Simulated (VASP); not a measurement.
# BeCo (Pm-3m) in VASP: a series of runs

The runs below take BeCo through single point, with PBE.

Everything below comes from runs of VASP 6.6.1. Logs are shortened: lines on timing, memory, paths and dates and some standing lists are left out, and cuts for length are marked.

## 1. The crystal as given

The structure is cubic, space group Pm-3m (No. 221). Conventional cell: a = 2.513 Å, b = 2.513 Å, c = 2.513 Å, α = 90.00°, β = 90.00°, γ = 90.00°. Be (site symmetry m-3m) has 8 Co at 2.18 Å as nearest neighbours. Co (site symmetry m-3m) has 8 Be at 2.18 Å as nearest neighbours.

## 2. Single point, PBE, collinear spin, typed start

File INCAR:

```
  PREC = Accurate
  ENCUT = 520
  EDIFF = 1E-6
  ISMEAR = 0
  SIGMA = 0.1
  LREAL = F
  LASPH = T
  NELM = 150
  ALGO = Fast
  ISIF = 2
  LWAVE = F
  LCHARG = F
  ISPIN = 2
  MAGMOM = 0 0.47
  LORBIT = 11
  LMAXMIX = 4
  GGA = PE
  NBANDS = 16
```

File KPOINTS:

```
regular mesh
0
Gamma
  16 16 16
```

File POSCAR:

```
BeCo
1.0
    2.5125616948      0.0000000000      0.0000000000
    0.0000000000      2.5125616948      0.0000000000
    0.0000000000      0.0000000000      2.5125616948
Be Co
1 1
Direct
    0.0000000000      0.0000000000      0.0000000000
    0.5000000000      0.5000000000      0.5000000000
```

Potentials or basis: VASP PAW PBE potentials, release 64 (Be, Co).

Started as:

```console
> cat potpaw_PBE.64/Be/POTCAR potpaw_PBE.64/Co/POTCAR > POTCAR
> mpirun -np 1 vasp_std > vasp.out
```

OUTCAR:

```text
PREC = Accurate
   ENCUT = 520
   EDIFF = 1E-6
   ISMEAR = 0
   LREAL = F
   LASPH = T
   NELM = 150
   ISIF = 2
   ISPIN = 2
   LORBIT = 11
   GGA = PE

 ion  position               nearest neighbor table
   1  0.000  0.000  0.000-   2 2.18   2 2.18   2 2.18   2 2.18   2 2.18   2 2.18   2 2.18   2 2.18

   2  0.500  0.500  0.500-   1 2.18   1 2.18   1 2.18   1 2.18   1 2.18   1 2.18   1 2.18   1 2.18

  LATTYP: Found a simple cubic cell.
 ALAT       =     2.5125616948

  Lattice vectors:

 A1 = (   2.5125616948,   0.0000000000,   0.0000000000)
 A2 = (   0.0000000000,   2.5125616948,   0.0000000000)
 A3 = (   0.0000000000,   0.0000000000,   2.5125616948)

Analysis of symmetry for initial positions (statically):
=====================================================================
 Subroutine PRICEL returns:
 Original cell was already a primitive cell.

 Routine SETGRP: Setting up the symmetry group for a
 simple cubic supercell.

 Subroutine GETGRP returns: Found 48 space group operations
 (whereof 48 operations were pure point group operations)
 out of a pool of 48 trial point group operations.

The static configuration has the point symmetry O_h .

Analysis of symmetry for dynamics (positions and initial velocities):
=====================================================================
 Subroutine PRICEL returns:
 Original cell was already a primitive cell.

 Routine SETGRP: Setting up the symmetry group for a
 simple cubic supercell.

 Subroutine GETGRP returns: Found 48 space group operations
 (whereof 48 operations were pure point group operations)
 out of a pool of 48 trial point group operations.

The dynamic configuration has the point symmetry O_h .

Analysis of structural, dynamic, and magnetic symmetry:
=====================================================================
 Subroutine PRICEL returns:
 Original cell was already a primitive cell.

 Routine SETGRP: Setting up the symmetry group for a
 simple cubic supercell.

 Subroutine GETGRP returns: Found 48 space group operations
 (whereof 48 operations were pure point group operations)
 out of a pool of 48 trial point group operations.

The overall configuration has the point symmetry O_h .

 Subroutine INISYM returns: Found 48 space group operations
 (whereof 48 operations are pure point group operations),
 and found     1 'primitive' translations

----------------------------------------------------------------------------------------
[... 113 lines left out ...]
     AMIX_MAG =   1.60;   BMIX_MAG =  1.00
  volume/ion in A,a.u.               =       7.93        53.52
  Fermi-wavevector in a.u.,A,eV,Ry     =   1.449069  2.738343 28.569517  2.099800
  Thomas-Fermi vector in A             =   2.566838
   LORBIT       =     11    0 simple, 1 ext, 2 COOP (PROOUT), +10 PAW based schemes
   GGA     = PE    functional components
   LHFCALC =     F    Hartree Fock is set to
   AEXX    =    0.0000 exact exchange contribution
   IVDW    =     0    specifies the selected vdW correction
   LEPSILON=     F    determine dielectric tensor
   LRPA    =     F    only Hartree local field effects (RPA)
 spin polarized calculation
 RMM-DIIS sequential band-by-band and
 Gauss-broadening in eV      SIGMA  =   0.10
  energy-cutoff  :      520.00
  volume of cell :       15.86
 maximum number of plane-waves:       449
 NGX is ok and might be reduce to    20
   NGX =  9   NGY =  9   NGZ =  9

 number of electron      10.9999993 magnetization       0.3179972

 Free energy of the ion-electron system (eV)
  ---------------------------------------------------
  ext. energy  EPLUGINS =         0.00000000
  ---------------------------------------------------
  free energy    TOTEN  =       -11.31491033 eV

  energy without entropy =      -11.30645728  energy(sigma->0) =      -11.31068381

 E-fermi :  10.1105     XC(G=0): -13.0492

 val. band max:       10.1099614156   @ k =   0.5000   0.4375   0.1250
 cond. band min:      10.1156223694   @ k =   0.4375   0.3750   0.3125
 fundamental gap:      0.0056609539
 Fermi energy:        10.1104581202

 spin component 1

 k-point     1 :       0.0000    0.0000    0.0000
  band No.  band energies     occupation
      1       0.0360      1.00000
      2       6.9722      1.00000
      3       6.9722      1.00000
      4       9.9158      0.99705
      5       9.9158      0.99705
      6       9.9158      0.99705
[... 435 lines left out ...]
      5       8.6177      1.00000
      6       9.8762      0.99954
[... 8 lines left out ...]
     15      37.4030      0.00000
     16      42.5300      0.00000

 [... further k-points ...]

 spin component 2

 k-point     1 :       0.0000    0.0000    0.0000
  band No.  band energies     occupation
      1       0.0402      1.00000
      2       7.1910      1.00000
      3       7.1910      1.00000
      4      10.3141      0.00199
      5      10.3141      0.00199
      6      10.3141      0.00199
[... 435 lines left out ...]
      5       8.9617      1.00000
      6      10.2730      0.01076
[... 8 lines left out ...]
     15      37.4584      0.00000
     16      42.5498      0.00000

 [... further k-points ...]
[... 5 lines left out ...]
  --------------------------------------------------------------------------------------
  -------------------------------------------------------------------------------------
  Total        2.2289471      2.2289471      2.2289471      0.0000000      0.0000000      0.0000000
  in kB      225.1438762    225.1438762    225.1438762      0.0000000      0.0000000      0.0000000
  external PRESSURE =     225.1438762 kB  Pullay stress =       0.0000000 kB

 VOLUME and BASIS-vectors are now :
 -----------------------------------------------------------------------------
  energy-cutoff  :      520.00
  volume of cell :       15.86
      direct lattice vectors                 reciprocal lattice vectors
     2.512561695  0.000000000  0.000000000     0.398000177  0.000000000  0.000000000
     0.000000000  2.512561695  0.000000000     0.000000000  0.398000177  0.000000000
     0.000000000  0.000000000  2.512561695     0.000000000  0.000000000  0.398000177

 POSITION                                       TOTAL-FORCE (eV/Angst)
 -----------------------------------------------------------------------------------
      0.00000      0.00000      0.00000         0.000000      0.000000      0.000000
      1.25628      1.25628      1.25628         0.000000      0.000000      0.000000
 -----------------------------------------------------------------------------------
    total drift:                               -0.000000      0.000000     -0.000000

  FREE ENERGIE OF THE ION-ELECTRON SYSTEM (eV)
  ---------------------------------------------------
  free  energy   TOTEN  =       -11.3149103341 eV

  energy  without entropy=      -11.3064572780  energy(sigma->0) =      -11.31068381

 total charge

# of ion       s       p       d       tot
------------------------------------------
    1        0.494   0.824   0.000   1.318
    2        0.523   0.658   7.498   8.679
--------------------------------------------------
tot          1.017   1.483   7.498   9.997

 magnetization (x)

# of ion       s       p       d       tot
------------------------------------------
    1       -0.004  -0.015   0.000  -0.019
    2        0.001   0.002   0.334   0.336
--------------------------------------------------
tot         -0.004  -0.013   0.334   0.317
```

OSZICAR:

```text
N       E                     dE             d eps       ncg     rms          rms(c)
DAV:   1     0.318219200582E+02    0.31822E+02   -0.50739E+03 11008   0.807E+02
DAV:   2    -0.125573281667E+02   -0.44379E+02   -0.40279E+02 12008   0.159E+02
DAV:   3    -0.142131527302E+02   -0.16558E+01   -0.16398E+01 13016   0.321E+01
DAV:   4    -0.142284787812E+02   -0.15326E-01   -0.15322E-01 13616   0.284E+00
DAV:   5    -0.142288315920E+02   -0.35281E-03   -0.35280E-03 13440   0.403E-01    0.161E+01
RMM:   6    -0.149634730050E+02   -0.73464E+00   -0.93295E+00 13463   0.319E+01    0.166E+01
RMM:   7    -0.114101867525E+02    0.35533E+01   -0.24077E+00 12271   0.152E+01    0.339E+00
RMM:   8    -0.113246847217E+02    0.85502E-01   -0.10059E-02 13226   0.998E-01    0.121E+00
RMM:   9    -0.113224624019E+02    0.22223E-02   -0.71645E-03 14316   0.879E-01    0.908E-01
RMM:  10    -0.113160286328E+02    0.64338E-02   -0.13554E-03 15422   0.276E-01    0.319E-01
RMM:  11    -0.113148365911E+02    0.11920E-02   -0.10408E-03 15360   0.286E-01    0.128E-01
RMM:  12    -0.113149149881E+02   -0.78397E-04   -0.23168E-04 15788   0.754E-02    0.482E-02
RMM:  13    -0.113149164877E+02   -0.14996E-05   -0.35899E-05 15914   0.308E-02    0.268E-02
RMM:  14    -0.113149080590E+02    0.84287E-05   -0.69092E-06 14761   0.191E-02    0.190E-02
RMM:  15    -0.113149095635E+02   -0.15044E-05   -0.21797E-06 12576   0.809E-03    0.811E-03
RMM:  16    -0.113149103341E+02   -0.77067E-06   -0.40975E-07  9617   0.442E-03
   1 F= -.11314910E+02 E0= -.11310684E+02  d E =-.845306E-02  mag=     0.3174
```

stdout:

```text
POSCAR found type information on POSCAR BeCo
 POSCAR found :  2 types and       2 ions
 scaLAPACK will be used
 LDA part: xc-table for (Slater+PW92), standard interpolation
 POSCAR, INCAR and KPOINTS ok, starting setup
 FFT: planning ... GRIDC
 FFT: planning ... GRID_SOFT
 FFT: planning ... GRID
 WAVECAR not read
 entering main loop
WARNING in EDDRMM: call to ZHEGV failed, returncode =   6  3     15
WARNING in EDDRMM: call to ZHEGV failed, returncode =   8  4     13
WARNING in EDDRMM: call to ZHEGV failed, returncode =   8  4     14
WARNING in EDDRMM: call to ZHEGV failed, returncode =   6  3     16
WARNING in EDDRMM: call to ZHEGV failed, returncode =   8  4     14
WARNING in EDDRMM: call to ZHEGV failed, returncode =   8  4     16
```

Wall time 71 s (1 thread of Intel Xeon Platinum 8259CL at 2.50GHz (Skylake/Cascade Lake), shared host); peak memory 0.19 GiB.

Results:

* Free energy: -11.3149 eV
* Pressure: 22.5 GPa
* Band gap on the k mesh: none (metal or under the smearing width)
* Net moment: 0.32 μB per cell
* Site moments: Be -0.02; Co +0.34 μB
* Valence electrons inside the program's atomic spheres: Be 1.32; Co 8.68

Caveat: so large a pressure means that the cell lies far from this level's equilibrium, or that cutoff or potentials fall short.

## 3. Single point, PBE, collinear spin, typed start

This run uses another cell than the first one, of 7.67 Å³/atom, 0.967 times its volume.

File INCAR:

```
PREC = Accurate ; ENCUT = 520
EDIFF = 1E-6 ; ISMEAR = 0
SIGMA = 0.1 ; LREAL = False
LASPH = True ; NELM = 150
ALGO = Normal ; ISIF = 2
LWAVE = False ; LCHARG = False
ISPIN = 2 ; MAGMOM = 0 0.47
LORBIT = 11 ; LMAXMIX = 4
GGA = PE ; NBANDS = 16
```

File KPOINTS:

```
Automatic mesh
0
Gamma
  16 16 16
```

File POSCAR:

```
BeCo
1.0
    2.4846420317      0.0000000000      0.0000000000
    0.0000000000      2.4846420317      0.0000000000
    0.0000000000      0.0000000000      2.4846420317
Be Co
1 1
Direct
    0.0000000000      0.0000000000      0.0000000000
    0.5000000000      0.5000000000      0.5000000000
```

Potentials or basis: VASP PAW PBE potentials, release 64 (Be, Co).

Started as:

```console
> cat potpaw_PBE.64/Be/POTCAR potpaw_PBE.64/Co/POTCAR > POTCAR
> mpirun -np 1 vasp_std > vasp.out
```

Wall time 54 s (1 thread of Intel Xeon Platinum 8259CL at 2.50GHz (Skylake/Cascade Lake), shared host); peak memory 0.18 GiB.

Results (log left out):

```
Free energy                                           : -11.2253 eV
Pressure                                              : 32.7 GPa
Band gap on the k mesh                                : none (metal or under the smearing width)
Net moment                                            : 0.29 μB per cell
Site moments                                          : Be -0.02; Co +0.30 μB
Valence electrons inside the program's atomic spheres : Be 1.37; Co 8.76
```

Levels at points of the mesh, in eV from the Fermi level:
Spin up:
| k point | band 2 | band 3 | band 4 | band 5 | band 6 | band 7 | band 8 | band 9 | band 10 | band 11 |
| --- | --- | --- | --- | --- | --- | --- | --- | --- | --- | --- |
| (0.00, 0.00, 0.00) | -3.27 | -3.27 | -0.16 | -0.16 | -0.16 | 8.40 | 8.40 | 8.40 | 16.56 | 16.56 |
| (0.50, 0.00, 0.00) | -4.32 | -2.68 | -1.61 | -1.61 | -0.04 | 1.64 | 13.75 | 13.75 | 16.26 | 19.51 |
| (0.50, 0.50, 0.00) | -2.73 | -1.49 | -1.49 | -1.06 | -1.06 | 0.70 | 7.56 | 8.29 | 13.63 | 21.86 |
| (0.50, 0.50, 0.50) | -4.65 | -4.65 | 0.76 | 0.76 | 7.44 | 7.44 | 7.44 | 8.11 | 8.11 | 8.11 |
Spin down:
```
           k point  band 3  band 4  band 5  band 6  band 7  band 8
(0.00, 0.00, 0.00)   -3.08    0.20    0.20    0.20    8.39    8.39
(0.50, 0.00, 0.00)   -2.47   -1.30   -1.30    0.32    1.87   13.77
(0.50, 0.50, 0.00)   -1.50   -1.50   -0.73   -0.73    0.96    7.69
(0.50, 0.50, 0.50)   -4.47    1.02    1.02    7.48    7.48    7.48
```

Caveat: the pressure on the cell as given is tens of GPa.
